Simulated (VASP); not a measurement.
# Li2MnO2 (P-3m1) in VASP: further runs, part 2 of 2

VASP 6.6.1. Earlier steps stand in the parts before.

### 4 Single point, PBEsol, collinear spin, ferromagnetic start

This run uses another cell than the first one, of 9.08 Å³/atom.

Input file INCAR:

```
SYSTEM = Li2MnO2
PREC = Accurate
ENCUT = 520
EDIFF = 1E-7
ISMEAR = 0
SIGMA = 0.02
LREAL = .FALSE.
LASPH = .TRUE.
NELM = 150
ALGO = Normal
ISIF = 2
LWAVE = .FALSE.
LCHARG = .FALSE.
ISPIN = 2
MAGMOM = 0 0 4.55 0.16 0.16
LORBIT = 11
LMAXMIX = 4
GGA = PS
NBANDS = 28
```

Input file KPOINTS:

```
Automatic mesh
0
G
  12 12 6
  0 0 0
```

Input file POSCAR:

```
Li2MnO2
1.0
    3.1650454129      0.0000000000      0.0000000000
   -1.5825227065      2.7410097317      0.0000000000
    0.0000000000      0.0000000000      5.2304002067
Li Mn O
2 1 2
Direct
    0.6666666667      0.3333333333      0.3667157695
    0.3333333333      0.6666666667      0.6332842305
    0.0000000000      0.0000000000      0.0000000000
    0.3333333333      0.6666666667      0.2452817598
    0.6666666667      0.3333333333      0.7547182402
```

Potentials or basis: VASP PAW PBE potentials, release 64 (Li_sv, Mn_pv, O).

Launch:

```bash
> cat potpaw_PBE.64/Li_sv/POTCAR potpaw_PBE.64/Mn_pv/POTCAR potpaw_PBE.64/O/POTCAR > POTCAR
> mpirun -np 1 vasp_std > vasp.out
```

OUTCAR:

```text
SYSTEM = Li2MnO2
   PREC = Accurate
   ENCUT = 520
   EDIFF = 1E-7
   ISMEAR = 0
   LREAL = .FALSE.
   LASPH = .TRUE.
   NELM = 150
   ISIF = 2
   ISPIN = 2
   LORBIT = 11
   GGA = PS

 ion  position               nearest neighbor table
   1  0.667  0.333  0.367-   4 1.93   4 1.93   4 1.93   5 2.03   2 2.30   2 2.30   2 2.30   3 2.65
                             3 2.65   3 2.65
   2  0.333  0.667  0.633-   5 1.93   5 1.93   5 1.93   4 2.03   1 2.30   1 2.30   1 2.30   3 2.65
                             3 2.65   3 2.65
   3  0.000  0.000  0.000-   4 2.23   5 2.23   5 2.23   4 2.23   5 2.23   4 2.23   1 2.65   2 2.65
                             2 2.65   1 2.65   1 2.65   2 2.65
   4  0.333  0.667  0.245-   1 1.93   1 1.93   1 1.93   2 2.03   3 2.23   3 2.23   3 2.23
   5  0.667  0.333  0.755-   2 1.93   2 1.93   2 1.93   1 2.03   3 2.23   3 2.23   3 2.23

  LATTYP: Found a hexagonal cell.
 ALAT       =     3.1650454129
 C/A-ratio  =     1.6525513932

  Lattice vectors:

 A1 = (   3.1650454129,   0.0000000000,   0.0000000000)
 A2 = (  -1.5825227065,   2.7410097317,   0.0000000000)
 A3 = (   0.0000000000,   0.0000000000,   5.2304002067)

Analysis of symmetry for initial positions (statically):
=====================================================================
 Subroutine PRICEL returns:
 Original cell was already a primitive cell.

 Routine SETGRP: Setting up the symmetry group for a
 hexagonal supercell.

 Subroutine GETGRP returns: Found 12 space group operations
 (whereof 12 operations were pure point group operations)
 out of a pool of 24 trial point group operations.

The static configuration has the point symmetry D_3d.

Analysis of symmetry for dynamics (positions and initial velocities):
=====================================================================
 Subroutine PRICEL returns:
 Original cell was already a primitive cell.

 Routine SETGRP: Setting up the symmetry group for a
 hexagonal supercell.

 Subroutine GETGRP returns: Found 12 space group operations
 (whereof 12 operations were pure point group operations)
 out of a pool of 24 trial point group operations.

The dynamic configuration has the point symmetry D_3d.

Analysis of structural, dynamic, and magnetic symmetry:
=====================================================================
 Subroutine PRICEL returns:
 Original cell was already a primitive cell.

 Routine SETGRP: Setting up the symmetry group for a
 hexagonal supercell.

 Subroutine GETGRP returns: Found 12 space group operations
 (whereof 12 operations were pure point group operations)
 out of a pool of 24 trial point group operations.

The overall configuration has the point symmetry D_3d.

 Subroutine INISYM returns: Found 12 space group operations
 (whereof 12 operations are pure point group operations),
 and found     1 'primitive' translations

----------------------------------------------------------------------------------------

                                     Primitive cell

  volume of cell :      45.3759

  direct lattice vectors                    reciprocal lattice vectors
     3.165045413  0.000000000  0.000000000     0.315951233  0.182414529  0.000000000
    -1.582522707  2.741009732  0.000000000     0.000000000  0.364829059  0.000000000
     0.000000000  0.000000000  5.230400207     0.000000000  0.000000000  0.191189959

  length of vectors
     3.165045413  3.165045413  5.230400207     0.364829059  0.364829059  0.191189959

[... 92 lines left out ...]
   ISIF   =      2    stress and relaxation
   ISYM   =      2    0-nonsym 1-usesym 2-fastsym
   POTIM  = 0.5000    time-step for ionic-motion
   TEBEG  =    0.0;   TEEND  =   0.0 temperature during run
   PSTRESS=    0.0 pullay stress
   NELECT =      31.0000    total number of electrons
   NUPDOWN=      -1.0000    fix difference up-down
   EMIN   =  10.00;   EMAX   =-10.00  energy-range for DOS
   EFERMI =   0.00;   METHOD = LEGACY
   ISMEAR =     0;   SIGMA  =   0.02  broadening in eV -4-tet -1-fermi 0-gaus
   EFERMI_NEDOS =   21; number of points for ismear=-14 and -15
   IALGO  =     38    algorithm
   IMIX   =      4    mixing-type and parameters
     AMIX     =   0.40;   BMIX     =  1.00
     AMIX_MAG =   1.60;   BMIX_MAG =  1.00
  volume/ion in A,a.u.               =       9.08        61.24
  Fermi-wavevector in a.u.,A,eV,Ry     =   1.441851  2.724702 28.285601  2.078933
  Thomas-Fermi vector in A             =   2.560437
   LORBIT       =     11    0 simple, 1 ext, 2 COOP (PROOUT), +10 PAW based schemes
   GGA     = PS    functional components
   LHFCALC =     F    Hartree Fock is set to
   AEXX    =    0.0000 exact exchange contribution
   IVDW    =     0    specifies the selected vdW correction
   LEPSILON=     F    determine dielectric tensor
   LRPA    =     F    only Hartree local field effects (RPA)
 spin polarized calculation
 Gauss-broadening in eV      SIGMA  =   0.02
  energy-cutoff  :      520.00
  volume of cell :       45.38
 maximum number of plane-waves:      1248
   NGX = 11   NGY = 11   NGZ = 19

 number of electron      30.9999994 magnetization       4.9999323

 Free energy of the ion-electron system (eV)
  ---------------------------------------------------
  ext. energy  EPLUGINS =         0.00000000
  ---------------------------------------------------
  free energy    TOTEN  =       -31.99919497 eV

  energy without entropy =      -31.99919497  energy(sigma->0) =      -31.99919497

 E-fermi :   5.3972     XC(G=0): -11.0712

 val. band max:        5.3103339966   @ k =   0.5000   0.0000   0.0000
 cond. band min:       6.2695478759   @ k =   0.5000   0.0000   0.0000
 fundamental gap:      0.9592138793
 Fermi energy:         5.3972089239

 spin component 1

 k-point     1 :       0.0000    0.0000    0.0000
  band No.  band energies     occupation
      1     -44.2521      1.00000
      2     -44.2156      1.00000
      3     -44.2156      1.00000
      4     -39.1976      1.00000
      5     -39.0102      1.00000
      6     -13.4537      1.00000
[... 709 lines left out ...]
     26      19.3012      0.00000
     27      19.9225      0.00000

 [... further k-points ...]

 spin component 2

 k-point     1 :       0.0000    0.0000    0.0000
  band No.  band energies     occupation
      1     -39.5510      1.00000
      2     -39.5048      1.00000
      3     -39.5048      1.00000
      4     -39.1862      1.00000
      5     -38.9917      1.00000
      6     -13.1424      1.00000
[... 709 lines left out ...]
     26      19.7463      0.00000
     27      20.8519      0.00000

 [... further k-points ...]

 [bands above 27 left out]

------------------------ aborting loop because EDIFF is reached ----------------------------------------

  FORCE on cell =-STRESS in cart. coord.  units (eV):
  Direction    XX          YY          ZZ          XY          YZ          ZX
  --------------------------------------------------------------------------------------
  -------------------------------------------------------------------------------------
  Total        0.1059322      0.1059322      0.0892427     -0.0000000      0.0000000     -0.0000000
  in kB        3.7403587      3.7403587      3.1510697     -0.0000000      0.0000000     -0.0000000
  external PRESSURE =       3.5439290 kB  Pullay stress =       0.0000000 kB

 VOLUME and BASIS-vectors are now :
 -----------------------------------------------------------------------------
  energy-cutoff  :      520.00
  volume of cell :       45.38
      direct lattice vectors                 reciprocal lattice vectors
     3.165045413  0.000000000  0.000000000     0.315951233  0.182414529  0.000000000
    -1.582522707  2.741009732  0.000000000     0.000000000  0.364829059  0.000000000
     0.000000000  0.000000000  5.230400207     0.000000000  0.000000000  0.191189959

 POSITION                                       TOTAL-FORCE (eV/Angst)
 -----------------------------------------------------------------------------------
      1.58252      0.91367      1.91807         0.000000     -0.000000      0.006815
     -0.00000      1.82734      3.31233        -0.000000     -0.000000     -0.006815
      0.00000      0.00000      0.00000         0.000000     -0.000000      0.000000
     -0.00000      1.82734      1.28292        -0.000000     -0.000000     -0.007459
      1.58252      0.91367      3.94748         0.000000      0.000000      0.007459
 -----------------------------------------------------------------------------------
    total drift:                                0.000000      0.000000      0.000000

  FREE ENERGIE OF THE ION-ELECTRON SYSTEM (eV)
  ---------------------------------------------------
  free  energy   TOTEN  =       -31.9991949652 eV

  energy  without entropy=      -31.9991949652  energy(sigma->0) =      -31.99919497

 total charge

# of ion       s       p       d       tot
------------------------------------------
    1        2.038   0.099   0.000   2.137
    2        2.038   0.099   0.000   2.137
    3        0.213   6.191   4.983  11.387
    4        1.543   3.452   0.000   4.995
    5        1.543   3.452   0.000   4.995
--------------------------------------------------
tot          7.374  13.294   4.983  25.651

 magnetization (x)

# of ion       s       p       d       tot
------------------------------------------
    1        0.002   0.004   0.000   0.006
    2        0.002   0.004   0.000   0.006
    3        0.024   0.022   4.372   4.418
    4        0.014   0.123   0.000   0.137
    5        0.014   0.123   0.000   0.137
--------------------------------------------------
tot          0.055   0.275   4.372   4.703
```

OSZICAR:

```text
N       E                     dE             d eps       ncg     rms          rms(c)
DAV:   1     0.295507199699E+03    0.29551E+03   -0.15737E+04 11352   0.127E+03
DAV:   2    -0.113115368820E+02   -0.30682E+03   -0.28674E+03 11700   0.375E+02
DAV:   3    -0.346186338546E+02   -0.23307E+02   -0.22837E+02 14524   0.100E+02
DAV:   4    -0.373655348038E+02   -0.27469E+01   -0.26809E+01 19384   0.212E+01
DAV:   5    -0.373900201571E+02   -0.24485E-01   -0.24479E-01 12952   0.274E+00    0.176E+01
DAV:   6    -0.335823308768E+02    0.38077E+01   -0.41069E+01 13172   0.496E+01    0.237E+01
DAV:   7    -0.318198949763E+02    0.17624E+01   -0.98954E+00 12648   0.401E+01    0.116E+01
DAV:   8    -0.320255319498E+02   -0.20564E+00   -0.77812E-01 12720   0.520E+00    0.690E+00
DAV:   9    -0.319203835598E+02    0.10515E+00   -0.32929E-01 13228   0.543E+00    0.443E+00
DAV:  10    -0.319930625519E+02   -0.72679E-01   -0.15065E-01 12732   0.504E+00    0.131E+00
DAV:  11    -0.319984934372E+02   -0.54309E-02   -0.20939E-02 12588   0.123E+00    0.365E-01
DAV:  12    -0.319990982225E+02   -0.60479E-03   -0.11363E-03 13388   0.388E-01    0.109E-01
DAV:  13    -0.319990897106E+02    0.85118E-05   -0.25993E-04 13716   0.159E-01    0.107E-01
DAV:  14    -0.319991738251E+02   -0.84114E-04   -0.12323E-04 12880   0.745E-02    0.376E-02
DAV:  15    -0.319991925430E+02   -0.18718E-04   -0.21763E-05 12976   0.376E-02    0.856E-03
DAV:  16    -0.319991945884E+02   -0.20454E-05   -0.54294E-06 12444   0.160E-02    0.475E-03
DAV:  17    -0.319991948847E+02   -0.29630E-06   -0.42139E-07 13352   0.601E-03    0.177E-03
DAV:  18    -0.319991949652E+02   -0.80499E-07   -0.37396E-08  8364   0.143E-03
   1 F= -.31999195E+02 E0= -.31999195E+02  d E =-.125230E-12  mag=     5.0000
```

Run time: 1.9 min. Hardware: 1 thread of Intel Xeon Platinum 8488C (Sapphire Rapids), shared host; peak memory 0.31 GiB.

What came out:

| Property | Result |
| --- | --- |
| Free energy | -31.9992 eV |
| Largest force | 0.007 eV/Å |
| Band gap on the k mesh | 0.96 eV |
| Net moment | 5.00 μB per cell |
| Site moments | Li +0.01; Mn +4.42; O +0.14 μB |
| Valence electrons inside the program's atomic spheres | Li 2.14; Mn 11.39; O 5.00 |

Forces in eV/Å, atoms in the order of the input:
```
Li   0.000  0.000  0.007
Li   0.000  0.000 -0.007
Mn   0.000  0.000  0.000
O    0.000  0.000 -0.007
O    0.000  0.000  0.007
```

Levels at points of the mesh, in eV from the valence-band top:
Spin up:
```
           k point  band 15  band 16  band 17  band 18  band 19  band 20  band 21  band 22
(0.00, 0.00, 0.00)    -2.14    -1.92    -0.24    -0.24     1.53     5.46     7.25    11.07
(0.50, 0.00, 0.00)    -1.56    -1.32    -0.17     0.00     5.34     5.69     7.16     9.24
(0.00, 0.00, 0.50)    -2.15    -1.74    -0.07    -0.07     3.05     4.10     6.91    10.90
(0.50, 0.00, 0.50)    -1.56    -1.32    -0.23    -0.14     3.36     6.31     7.65     9.82
```
Spin down:
```csv
k point,band 10,band 11,band 12,band 13,band 14,band 15,band 16,band 17
"(0.00, 0.00, 0.00)",-3.59,-2.53,-2.53,-2.51,1.92,1.96,1.96,2.34
"(0.50, 0.00, 0.00)",-4.01,-3.86,-3.76,-3.62,0.96,2.84,2.85,3.40
"(0.00, 0.00, 0.50)",-3.43,-3.43,-2.75,-2.75,1.94,1.94,2.02,3.31
"(0.50, 0.00, 0.50)",-4.02,-4.00,-3.33,-3.31,1.01,2.84,2.84,3.43
```

Caveat: the cutoff is under 1.25 times the usual one of these potentials, so pressure, stress and relaxed cells hold a basis-set (Pulay) error; the PAW data sets were made with another functional, which shifts forces and pressure a little; a cell with one magnetic atom can't hold antiferromagnetic order, which such compounds often take.

### 5 Single point, PBEsol, collinear spin, ferromagnetic start

This run uses another cell than the first one, of 9.08 Å³/atom.

Input file INCAR:

```
ALGO = Normal ; EDIFF = 1E-6
ENCUT = 520 ; GGA = PS
ISIF = 2 ; ISMEAR = 0
ISPIN = 2 ; LASPH = T
LCHARG = F ; LMAXMIX = 4
LORBIT = 11 ; LREAL = F
LWAVE = F ; MAGMOM = 0 0 4.55 0.16 0.16
NBANDS = 28 ; NELM = 150
PREC = Accurate ; SIGMA = 0.02
```

Input file KPOINTS:

```
k-points
0
Gamma
  12 12 6
```

POSCAR is that of step 4.

Potentials or basis: VASP PAW PBE potentials, release 64 (Li_sv, Mn_pv, O).

Launch:

```bash
> cat potpaw_PBE.64/Li_sv/POTCAR potpaw_PBE.64/Mn_pv/POTCAR potpaw_PBE.64/O/POTCAR > POTCAR
> mpirun -np 1 vasp_std > vasp.out
```

OUTCAR:

```text
EDIFF = 1E-6
   ENCUT = 520
   GGA = PS
   ISIF = 2
   ISMEAR = 0
   ISPIN = 2
   LASPH = T
   LORBIT = 11
   LREAL = F
   NELM = 150
   PREC = Accurate

 ion  position               nearest neighbor table
   1  0.667  0.333  0.367-   4 1.93   4 1.93   4 1.93   5 2.03   2 2.30   2 2.30   2 2.30   3 2.65
                             3 2.65   3 2.65
   2  0.333  0.667  0.633-   5 1.93   5 1.93   5 1.93   4 2.03   1 2.30   1 2.30   1 2.30   3 2.65
                             3 2.65   3 2.65
   3  0.000  0.000  0.000-   4 2.23   5 2.23   5 2.23   4 2.23   5 2.23   4 2.23   1 2.65   2 2.65
                             2 2.65   1 2.65   1 2.65   2 2.65
   4  0.333  0.667  0.245-   1 1.93   1 1.93   1 1.93   2 2.03   3 2.23   3 2.23   3 2.23
   5  0.667  0.333  0.755-   2 1.93   2 1.93   2 1.93   1 2.03   3 2.23   3 2.23   3 2.23

  LATTYP: Found a hexagonal cell.
 ALAT       =     3.1650454129
 C/A-ratio  =     1.6525513932

  Lattice vectors:
[... 1659 lines left out ...]
  Direction    XX          YY          ZZ          XY          YZ          ZX
  --------------------------------------------------------------------------------------
  -------------------------------------------------------------------------------------
  Total        0.1074760      0.1074760      0.0904172     -0.0000000      0.0000000     -0.0000000
  in kB        3.7948690      3.7948690      3.1925371     -0.0000000      0.0000000     -0.0000000
  external PRESSURE =       3.5940917 kB  Pullay stress =       0.0000000 kB

 VOLUME and BASIS-vectors are now :
 -----------------------------------------------------------------------------
  energy-cutoff  :      520.00
  volume of cell :       45.38
      direct lattice vectors                 reciprocal lattice vectors
     3.165045413  0.000000000  0.000000000     0.315951233  0.182414529  0.000000000
    -1.582522707  2.741009732  0.000000000     0.000000000  0.364829059  0.000000000
     0.000000000  0.000000000  5.230400207     0.000000000  0.000000000  0.191189959

 POSITION                                       TOTAL-FORCE (eV/Angst)
 -----------------------------------------------------------------------------------
      1.58252      0.91367      1.91807         0.000000     -0.000000      0.006827
     -0.00000      1.82734      3.31233        -0.000000      0.000000     -0.006827
      0.00000      0.00000      0.00000        -0.000000      0.000000      0.000000
     -0.00000      1.82734      1.28292        -0.000000      0.000000     -0.007411
      1.58252      0.91367      3.94748         0.000000      0.000000      0.007411
 -----------------------------------------------------------------------------------
    total drift:                                0.000000      0.000000      0.000000

  FREE ENERGIE OF THE ION-ELECTRON SYSTEM (eV)
  ---------------------------------------------------
  free  energy   TOTEN  =       -31.9991948807 eV

  energy  without entropy=      -31.9991948807  energy(sigma->0) =      -31.99919488

 total charge

# of ion       s       p       d       tot
------------------------------------------
    1        2.038   0.099   0.000   2.137
    2        2.038   0.099   0.000   2.137
    3        0.213   6.191   4.983  11.387
    4        1.543   3.452   0.000   4.995
    5        1.543   3.452   0.000   4.995
--------------------------------------------------
tot          7.374  13.294   4.983  25.651

 magnetization (x)

# of ion       s       p       d       tot
------------------------------------------
    1        0.002   0.004   0.000   0.006
    2        0.002   0.004   0.000   0.006
    3        0.024   0.022   4.372   4.418
    4        0.014   0.123   0.000   0.137
    5        0.014   0.123   0.000   0.137
--------------------------------------------------
tot          0.055   0.275   4.372   4.703
```

Run time: 1.9 min. Hardware: 1 thread of Intel Xeon Platinum 8488C (Sapphire Rapids), shared host; peak memory 0.31 GiB.

Results:

| Quantity | Value |
| --- | --- |
| Free energy | -31.9992 eV |
| Largest force | 0.007 eV/Å |
| Band gap on the k mesh | 0.96 eV |
| Net moment | 5.00 μB per cell |
| Site moments | Li +0.01; Mn +4.42; O +0.14 μB |
| Valence electrons inside the program's atomic spheres | Li 2.14; Mn 11.39; O 5.00 |

Forces in eV/Å, atoms in the order of the input:
```
Li   0.000  0.000  0.007
Li   0.000  0.000 -0.007
Mn   0.000  0.000  0.000
O    0.000  0.000 -0.007
O    0.000  0.000  0.007
```

Caveat: the cutoff is under 1.25 times the usual one of these potentials, so pressure, stress and relaxed cells hold a basis-set (Pulay) error; the PAW data sets were made with another functional, which shifts forces and pressure a little; a cell with one magnetic atom can't hold antiferromagnetic order, which such compounds often take.

### 6 Overview

| cell | gap on the mesh (eV) | moment (μB) | largest force (eV/Å) |
| --- | --- | --- | --- |
| a = 3.193, b = 3.193, c = 5.294 Å, angles 90.0, 90.0, 120.0°, 5 atoms, atomic positions A | 1.06 | 5.00 | 0.01 |
| a = 3.218, b = 3.218, c = 5.363 Å, angles 90.0, 90.0, 120.0°, 5 atoms, atomic positions B | 1.15 | 5.00 | 0.01 |
| a = 3.165, b = 3.165, c = 5.230 Å, angles 90.0, 90.0, 120.0°, 5 atoms, atomic positions C | 0.96 | 5.00 | 0.01 |

Alike in all rows: task single point; level PBEsol; potentials or basis VASP PAW PBE potentials, release 64 (Li_sv, Mn_pv, O); spin collinear, ferromagnetic start; k mesh 12 × 12 × 6; cutoff (eV) 520; smearing gaussian 0.02 eV.

Caveats: the cutoff is under 1.25 times the usual one of these potentials, so pressure, stress and relaxed cells hold a basis-set (Pulay) error; the PAW data sets were made with another functional, which shifts forces and pressure a little; a cell with one magnetic atom can't hold antiferromagnetic order, which such compounds often take.

Total energies depend on the potentials used, so only differences within one code and one set of settings carry meaning.
